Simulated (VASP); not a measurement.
A run of VASP 6.6.1:

The input INCAR:

```
SYSTEM = TiAu
ALGO     = Normal         ! electronic algorithm
EDIFF    = 1E-6           ! SCF threshold, eV
EDIFFG   = -0.005         ! ionic threshold
ENCUT    = 600            ! plane-wave cutoff, eV
IBRION   = 2              ! ionic algorithm
ISIF     = 3              ! what is computed and relaxed
ISMEAR   = -1             ! smearing method
IVDW     = 13             ! dispersion correction
LASPH    = .TRUE.         ! aspherical terms in the spheres
LCHARG   = .FALSE.        ! write CHGCAR
LMIXTAU  = .TRUE.       
LREAL    = .FALSE.        ! projectors in reciprocal space
LWAVE    = .FALSE.        ! write WAVECAR
METAGGA  = SCAN           ! meta-GGA
NELM     = 100            ! most SCF steps
NSW      = 40             ! ionic steps
PREC     = Accurate       ! precision mode
SIGMA    = 0.05           ! smearing width, eV
```

KPOINTS

```
k-points
0
G
  10 10 6
  0 0 0
```

The input POSCAR:

```
TiAu
1.0
    2.9864759274      0.0000000000      0.0000000000
   -1.4932379637      2.5863640209      0.0000000000
    0.0000000000      0.0000000000      4.5540180000
Au Ti
1 1
Direct
    0.3333333333      0.6666666667      0.5000000000
    0.0000000000      0.0000000000      0.0000000000
```

Potentials or basis: VASP PAW PBE potentials, release 64 (Au, Ti_sv).

The run is started by

```console
$ cat potpaw_PBE.64/Au/POTCAR potpaw_PBE.64/Ti_sv/POTCAR > POTCAR
$ mpirun -np 1 vasp_std > vasp.out
```

Hardware: 1 thread of Intel(R) Xeon(R) Platinum 8375C CPU @ 2.90GHz (Ice Lake), on a shared host.

Q: Estimate the wall time of this run.

A: Run time: 26 min on 1 thread of Intel(R) Xeon(R) Platinum 8375C CPU @ 2.90GHz (Ice Lake), with other jobs on the host, peak memory 0.2 GiB. Counts: scf iterations 253, k points 56, ion steps 18.
